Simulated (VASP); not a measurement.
# A VASP study of Sr2CuO3 (r2SCAN + rVV10): structure first, properties next, part 3 of 4

How well does r2SCAN + rVV10 reproduce what experiment finds for Sr2CuO3? The cell is relaxed first, and properties follow on it. The start is a cell from a database of measured crystal structures.

VASP 6.6.1; r2SCAN with rVV10, no spin polarisation; plane waves and PAW (Sr_sv, Cu, O).

Still holding for the runs below: This run has no spin polarisation, although Cu can carry a moment. Its electron count is odd, so without a moment it is a metal by construction. Oxides and halides of Cu are often magnetic insulators, and a metal at this level, without U or exact exchange, may be an artefact.

So far. Step 2 (Relaxing cell and atoms (r2SCAN + rVV10)): It ends with a largest force of 0.007 eV/Å and a pressure of -0.04 GPa. The volume lies -0.1 % from that of the database's start, which holds the thermal and zero-point expansion of its experiment. Step 3 (Single point with fields (r2SCAN + rVV10)): In this run the pressure is 0.02 GPa, small enough to go on. The relaxed cell has a, b, c = 3.495, 3.921, 12.606 Å (conventional setting).

### 4. Band structure (r2SCAN + rVV10)

Levels along the symmetry lines show where the bands peak and cross; KPOINTS_OPT computes them in the converged potential.

INCAR

```
SYSTEM = Sr2CuO3
PREC = Accurate
ENCUT = 520
EDIFF = 1E-06
NELM = 100
ISMEAR = 0
SIGMA = 0.05
LREAL = .FALSE.
ALGO = Normal
METAGGA = R2SCAN
LUSE_VDW = .TRUE.
IVDW_NL = 2
BPARAM = 11.95
CPARAM = 0.0093
LASPH = .TRUE.
NBANDS = 40
LORBIT = 11
LWAVE = .FALSE.
LCHARG = .FALSE.
KPAR = 4
```

POSCAR

```
Sr2CuO3
1.0
   -1.7475145689      1.9606738519      6.3028988651
    1.7475145689     -1.9606738519      6.3028988651
    1.7475145689      1.9606738519     -6.3028988651
Sr Cu O
2 1 3
Direct
    0.1468790849      0.6468790849      0.5000000000
    0.8531209151      0.3531209151      0.5000000000
    0.5000000000      0.0000000000      0.5000000000
    0.3456815665      0.8456815665      0.5000000000
    0.6543184335      0.1543184335      0.5000000000
    0.0000000000      0.0000000000      0.0000000000
```

KPOINTS

```
Automatic mesh
0
Gamma
9 9 9
0 0 0
```

KPOINTS_OPT

```
Line mode
16
Line-mode
Reciprocal
  0.00000000   0.00000000   0.00000000 GAMMA
 -0.26921768   0.26921768   0.26921768 X

 -0.26921768   0.26921768   0.26921768 X
 -0.49502578   0.49502578   0.04340958 L

 -0.49502578   0.49502578   0.04340958 L
 -0.50000000   0.50000000   0.00000000 T

 -0.50000000   0.50000000   0.00000000 T
 -0.75000000   0.25000000   0.25000000 W

 -0.75000000   0.25000000   0.25000000 W
 -0.50000000   0.00000000   0.50000000 R

 -0.50000000   0.00000000   0.50000000 R
 -0.73078232  -0.26921768   0.73078232 X1

 -0.73078232  -0.26921768   0.73078232 X1
 -0.50000000  -0.50000000   0.50000000 Z

 -0.50000000  -0.50000000   0.50000000 Z
  0.00000000   0.00000000   0.00000000 GAMMA

  0.00000000   0.00000000   0.00000000 GAMMA
 -0.27419190   0.27419190  -0.27419190 Y

 -0.27419190   0.27419190  -0.27419190 Y
 -0.50000000   0.00000000   0.00000000 S

 -0.50000000   0.00000000   0.00000000 S
 -0.75000000   0.25000000   0.25000000 W

 -0.50497422   0.50497422  -0.04340958 L1
 -0.27419190   0.27419190  -0.27419190 Y

 -0.72580810  -0.27419190   0.27419190 Y1
 -0.50000000  -0.50000000   0.50000000 Z
```

Potentials, in the order of the species: Sr_sv, Cu and O (PBE family, release 64).

Run with:

```sh
mpirun -np 4 vasp_std
```

What it wrote:

```text
[banner, memory and clock lines left out]
running    4 mpi-ranks, on    1 nodes
 distrk:  each k-point on    1 cores,    4 groups
 distr:  one band on    1 cores,    1 groups

 POSCAR found type information on POSCAR SrCuO
 POSCAR found :  3 types and       6 ions
 [... a notice as in an earlier step ...]

 [... a notice as in an earlier step ...]

 LDA part: xc-table for (None), standard interpolation
 POSCAR, INCAR and KPOINTS ok, starting setup
 FFT: planning ... GRIDC
 FFT: planning ... GRID_SOFT
 FFT: planning ... GRID
 WAVECAR not read
 entering main loop
       N       E                     dE             d eps       ncg     rms          rms(c)
Total rVV10 correction in eV:      1.1322463    50.0463718
Total rVV10 correction in eV:      1.1322463    50.0463718
Total rVV10 correction in eV:      1.1322463    50.0463718
Total rVV10 correction in eV:      1.1322463    50.0463718
DAV:   1     0.389342076586E+03    0.38934E+03   -0.22621E+04 10160   0.139E+03
DAV:   2    -0.451673719656E+02   -0.43451E+03   -0.38944E+03 10992   0.371E+02
DAV:   3    -0.935033475804E+02   -0.48336E+02   -0.46077E+02 14280   0.116E+02
DAV:   4    -0.957538434318E+02   -0.22505E+01   -0.21780E+01 16352   0.212E+01
DAV:   5    -0.958236416437E+02   -0.69798E-01   -0.69669E-01 12688   0.315E+00    0.332E+01
Total rVV10 correction in eV:      1.1628757    50.0463721
Total rVV10 correction in eV:      1.1628757    50.0463721
Total rVV10 correction in eV:      1.1628757    50.0463721
Total rVV10 correction in eV:      1.1628757    50.0463721
DAV:   6    -0.802499400815E+02    0.15574E+02   -0.93717E+01 13800   0.132E+02    0.240E+01
Total rVV10 correction in eV:      1.1882842    50.0463726
Total rVV10 correction in eV:      1.1882842    50.0463726
Total rVV10 correction in eV:      1.1882842    50.0463726
Total rVV10 correction in eV:      1.1882842    50.0463726
DAV:   7    -0.715988580234E+02    0.86511E+01   -0.24944E+01 14648   0.720E+01    0.134E+01
Total rVV10 correction in eV:      1.2380120    50.0463725
Total rVV10 correction in eV:      1.2380120    50.0463725
Total rVV10 correction in eV:      1.2380120    50.0463725
Total rVV10 correction in eV:      1.2380120    50.0463725
DAV:   8    -0.723570208926E+02   -0.75816E+00   -0.68666E+00 13736   0.675E+01    0.793E+00
Total rVV10 correction in eV:      1.2419875    50.0463723
Total rVV10 correction in eV:      1.2419875    50.0463723
Total rVV10 correction in eV:      1.2419875    50.0463723
Total rVV10 correction in eV:      1.2419875    50.0463723
DAV:   9    -0.717087287842E+02    0.64829E+00   -0.47390E+00 13472   0.458E+01    0.321E+00
Total rVV10 correction in eV:      1.2450135    50.0463724
Total rVV10 correction in eV:      1.2450135    50.0463724
Total rVV10 correction in eV:      1.2450135    50.0463724
Total rVV10 correction in eV:      1.2450135    50.0463724
DAV:  10    -0.715787451503E+02    0.12998E+00   -0.63297E-01 15800   0.165E+01    0.989E-01
Total rVV10 correction in eV:      1.2469371    50.0463724
Total rVV10 correction in eV:      1.2469371    50.0463724
Total rVV10 correction in eV:      1.2469371    50.0463724
Total rVV10 correction in eV:      1.2469371    50.0463724
DAV:  11    -0.715822719472E+02   -0.35268E-02   -0.14292E-01 15904   0.440E+00    0.584E-01
Total rVV10 correction in eV:      1.2476730    50.0463724
Total rVV10 correction in eV:      1.2476730    50.0463724
Total rVV10 correction in eV:      1.2476730    50.0463724
Total rVV10 correction in eV:      1.2476730    50.0463724
DAV:  12    -0.715820107579E+02    0.26119E-03   -0.97648E-03 15296   0.112E+00    0.489E-01
Total rVV10 correction in eV:      1.2508686    50.0463724
Total rVV10 correction in eV:      1.2508686    50.0463724
Total rVV10 correction in eV:      1.2508686    50.0463724
Total rVV10 correction in eV:      1.2508686    50.0463724
DAV:  13    -0.715819153326E+02    0.95425E-04   -0.87499E-03 14560   0.116E+00    0.195E-01
Total rVV10 correction in eV:      1.2497370    50.0463724
Total rVV10 correction in eV:      1.2497370    50.0463724
Total rVV10 correction in eV:      1.2497370    50.0463724
Total rVV10 correction in eV:      1.2497370    50.0463724
DAV:  14    -0.715811914133E+02    0.72392E-03   -0.27280E-03 14464   0.640E-01    0.938E-02
Total rVV10 correction in eV:      1.2495674    50.0463724
Total rVV10 correction in eV:      1.2495674    50.0463724
Total rVV10 correction in eV:      1.2495674    50.0463724
Total rVV10 correction in eV:      1.2495674    50.0463724
DAV:  15    -0.715811082095E+02    0.83204E-04   -0.16175E-04 15712   0.402E-01    0.379E-02
Total rVV10 correction in eV:      1.2495087    50.0463724
Total rVV10 correction in eV:      1.2495087    50.0463724
Total rVV10 correction in eV:      1.2495087    50.0463724
Total rVV10 correction in eV:      1.2495087    50.0463724
DAV:  16    -0.715811084657E+02   -0.25626E-06   -0.85824E-05 15360   0.672E-02    0.105E-02
Total rVV10 correction in eV:      1.2495094    50.0463724
Total rVV10 correction in eV:      1.2495094    50.0463724
Total rVV10 correction in eV:      1.2495094    50.0463724
Total rVV10 correction in eV:      1.2495094    50.0463724
DAV:  17    -0.715811082676E+02    0.19817E-06   -0.69293E-06 12880   0.180E-02
Total rVV10 correction in eV:      1.2494310    50.0463724
Total rVV10 correction in eV:      1.2494310    50.0463724
Total rVV10 correction in eV:      1.2494310    50.0463724
Total rVV10 correction in eV:      1.2494310    50.0463724
Total rVV10 correction in eV:      1.2495066    50.0463724
Total rVV10 correction in eV:      1.2495066    50.0463724
Total rVV10 correction in eV:      1.2495066    50.0463724
Total rVV10 correction in eV:      1.2495066    50.0463724
   1 F= -.71581108E+02 E0= -.71579268E+02  d E =-.368056E-02
 Start KPOINTS_OPT (optional k-point list driver)
k-point batch [1-125\208]
       N       E                     dE             ncg
DAV:   1     0.142754469312E+05   -0.15406E+06    10120
DAV:   2    -0.379917251620E+05   -0.52267E+05    10952
DAV:   3    -0.439379566266E+05   -0.59462E+04    13952
DAV:   4    -0.441789776998E+05   -0.24102E+03    15016
DAV:   5    -0.441870297927E+05   -0.80521E+01    13960
DAV:   6    -0.441871914887E+05   -0.16170E+00    14944
DAV:   7    -0.441871954557E+05   -0.39670E-02    13760
DAV:   8    -0.441871955400E+05   -0.84296E-04    11688
DAV:   9    -0.441871955409E+05   -0.93592E-06     7864
k-point batch [126-208\208]
       N       E                     dE             ncg
DAV:   1     0.478013825581E+05   -0.83201E+05     6808
DAV:   2     0.131347718007E+05   -0.34667E+05     7232
DAV:   3     0.913788770906E+04   -0.39969E+04     9352
DAV:   4     0.896299010362E+04   -0.17490E+03    10368
DAV:   5     0.895914680175E+04   -0.38433E+01     8608
DAV:   6     0.895903621850E+04   -0.11058E+00    10408
DAV:   7     0.895903421003E+04   -0.20085E-02     8480
DAV:   8     0.895903417814E+04   -0.31898E-04     8064
DAV:   9     0.895903417747E+04   -0.66394E-06     5056
```

Wall time 30 min (4 MPI ranks of Intel Xeon 6975P-C (Granite Rapids), shared host); peak memory 4.8 GiB; 1.7 h of CPU time.

Parts of OUTCAR (step 4):

```text
The static configuration has the point symmetry D_2h.

 Found    125 irreducible k-points:

   k-points           NKPTS =    125   k-points in BZ     NKDIM =    125   number of bands    NBANDS=     40

   NELECT =      49.0000    total number of electrons

 E-fermi :   3.7548

 k-point     1 :       0.0000    0.0000    0.0000
  band No.  band energies     occupation
    ...
     21       1.6930      2.00000
     22       1.8952      2.00000
     23       2.0296      2.00000
     24       2.2646      2.00000
     25       2.3428      2.00000
     26       5.7070      0.00000
     27       7.2041      0.00000
     28       8.0293      0.00000
     29       9.7226      0.00000
     30       9.7569      0.00000
    ...

 k-point     2 :       0.1111   -0.0000    0.0000
  band No.  band energies     occupation
    ...
     21       1.5977      2.00000
     22       1.6436      2.00000
     23       1.9749      2.00000
     24       2.2290      2.00000
     25       2.8544      2.00000
     26       5.9320      0.00000
     27       7.3715      0.00000
     28       8.2782      0.00000
     29       9.6550      0.00000
     30       9.9389      0.00000
    ...

  Total       -0.0190770     -0.0505887     -0.0758196      0.0000000      0.0000000      0.0000000
  in kB       -0.3538301     -0.9382914     -1.4062595      0.0000000      0.0000000      0.0000000
  external PRESSURE =      -0.8994604 kB  Pullay stress =       0.0000000 kB

 POSITION                                       TOTAL-FORCE (eV/Angst)
 -----------------------------------------------------------------------------------
      1.74751      0.00000      1.85153        -0.000000     -0.000000      0.006962
     -0.00000      1.96067      4.45137        -0.000000      0.000000     -0.006962
      0.00000      1.96067      0.00000         0.000000      0.000000      0.000000
      1.74751      0.00000      4.35759        -0.000000     -0.000000     -0.008422
     -0.00000      1.96067      1.94531         0.000000      0.000000      0.008422
      0.00000      0.00000      0.00000         0.000000      0.000000      0.000000
 -----------------------------------------------------------------------------------
    total drift:                                0.000000      0.000000     -0.000000

  FREE ENERGIE OF THE ION-ELECTRON SYSTEM (eV)
  ---------------------------------------------------
  free  energy   TOTEN  =       -71.5811082676 eV

  energy  without entropy=      -71.5774277079  energy(sigma->0) =      -71.57926799

 total charge
# of ion       s       p       d       tot
------------------------------------------
    1        2.010   5.897   0.240   8.147
    2        2.010   5.897   0.240   8.147
    3        0.421   0.438   9.123   9.982
    4        1.558   3.440   0.000   4.997
    5        1.558   3.440   0.000   4.997
    6        1.568   3.456   0.000   5.024
--------------------------------------------------
tot          9.125  22.567   9.602  41.294

[... 7 parts as in an earlier step ...]

[... 5 further parts left out ...]
```

This step gave:

```yaml
scf_cycles: 17
bands: 40
fermi_energy: 3.755 eV
pressure: -0.08995 GPa
```

Electronic bands along the path, in eV, zero at the Fermi level; # counts the bands kept:

```csv
point,#10,#11,#12,#13,#14,#15,#16,#17
Γ,-2.06,-1.86,-1.73,-1.49,-1.41,1.95,3.45,4.27
0.47 of the way,-2.21,-2.10,-1.96,-1.92,-1.29,2.87,4.59,5.67
X,-2.51,-2.16,-2.15,-2.08,-1.07,3.66,5.58,5.96
0.53 of the way,-2.27,-2.24,-1.94,-1.73,0.12,2.43,5.25,5.29
L,-2.20,-1.71,-1.63,-1.51,0.91,1.45,4.74,5.32
0.53 of the way,-2.20,-1.69,-1.62,-1.50,0.93,1.37,4.72,5.32
T,-2.20,-1.68,-1.62,-1.50,0.94,1.35,4.71,5.32
0.47 of the way,-2.11,-1.67,-1.66,-1.51,0.93,1.38,4.48,5.63
W,-1.99,-1.74,-1.65,-1.51,0.92,1.42,4.29,5.92
0.47 of the way,-2.33,-2.02,-1.99,-1.69,0.25,2.27,4.84,5.57
R,-2.51,-2.18,-2.09,-2.05,-1.09,3.66,5.71,5.85
0.53 of the way,-2.51,-2.17,-2.10,-2.09,-1.08,3.66,5.64,5.92
X1,-2.51,-2.16,-2.15,-2.08,-1.07,3.66,5.58,5.96
0.53 of the way,-2.58,-2.33,-1.77,-1.77,-1.26,3.27,4.78,5.27
Z,-2.23,-2.13,-1.51,-1.40,-1.36,2.55,4.24,4.33
0.47 of the way,-2.17,-2.04,-1.57,-1.40,-1.39,2.43,3.38,4.83
Γ,-2.06,-1.86,-1.73,-1.49,-1.41,1.95,3.45,4.27
0.53 of the way,-2.08,-1.83,-1.78,-1.69,0.22,3.23,4.56,5.30
Y,-2.18,-1.74,-1.60,-1.55,0.82,4.70,4.95,5.65
0.53 of the way,-2.20,-1.76,-1.58,-1.52,0.83,4.72,5.07,5.61
S,-2.21,-1.77,-1.58,-1.51,0.85,4.72,5.09,5.58
0.53 of the way,-2.00,-1.76,-1.65,-1.59,0.88,2.82,4.89,5.64
W,-1.99,-1.74,-1.65,-1.51,0.92,1.42,4.29,5.92
jump to L1,-2.20,-1.71,-1.63,-1.51,0.91,1.45,4.74,5.32
0.47 of the way,-2.13,-1.71,-1.63,-1.59,0.87,3.01,5.10,5.43
Y,-2.18,-1.74,-1.60,-1.55,0.82,4.70,4.95,5.65
```

Of the projections kept (Sr, Cu, O), the largest for each band there; the rest of the weight can lie on other orbitals:

```csv
point,#10,#11,#12,#13,#14,#15,#16,#17
Γ,O 0.99,O 0.97,O 0.59,O 0.60,Cu 0.83,Cu 0.51,Sr 0.86,Sr 0.87
X,O 0.89,Cu 0.49,O 0.66,Cu 0.60,Cu 0.75,O 0.49,Sr 0.71,Sr 0.63
L,O 0.72,Cu 0.65,O 0.58,Cu 0.55,Cu 0.54,Sr 0.44,Sr 0.73,Sr 0.66
T,O 0.72,Cu 0.66,O 0.60,Cu 0.57,Cu 0.54,Sr 0.46,Sr 0.73,Sr 0.66
W,O 0.91,O 0.54,Cu 0.62,Cu 0.61,Cu 0.54,Sr 0.42,Sr 0.79,Sr 0.57
R,O 0.91,Cu 0.73,Cu 0.60,O 0.92,Cu 0.76,O 0.50,Sr 0.68,Sr 0.67
```

There is no gap at this level.

Of the bands kept, 1 crosses the Fermi level on this path.

(Part 3 of 4 ends here.)

[Lines on the potential files, build, host, timing and source positions are cut from VASP's logs without a mark.]

[Logs are printed without paths, hosts, clocks, repeated set-up lines and the standing remarks that a program may print on its own settings, such as how far it seeks lower states.]

[Hosts, paths, dates, database ids (printed as entryN), source tags and the programs' standing remarks are cut or masked in the printed files.]

[A measured line is paired with the nearest computed mode of its activity, which favours agreement.]

[In band tables of VASP the shares of atoms and orbitals are scaled to a sum of 1 inside the atoms' spheres.]
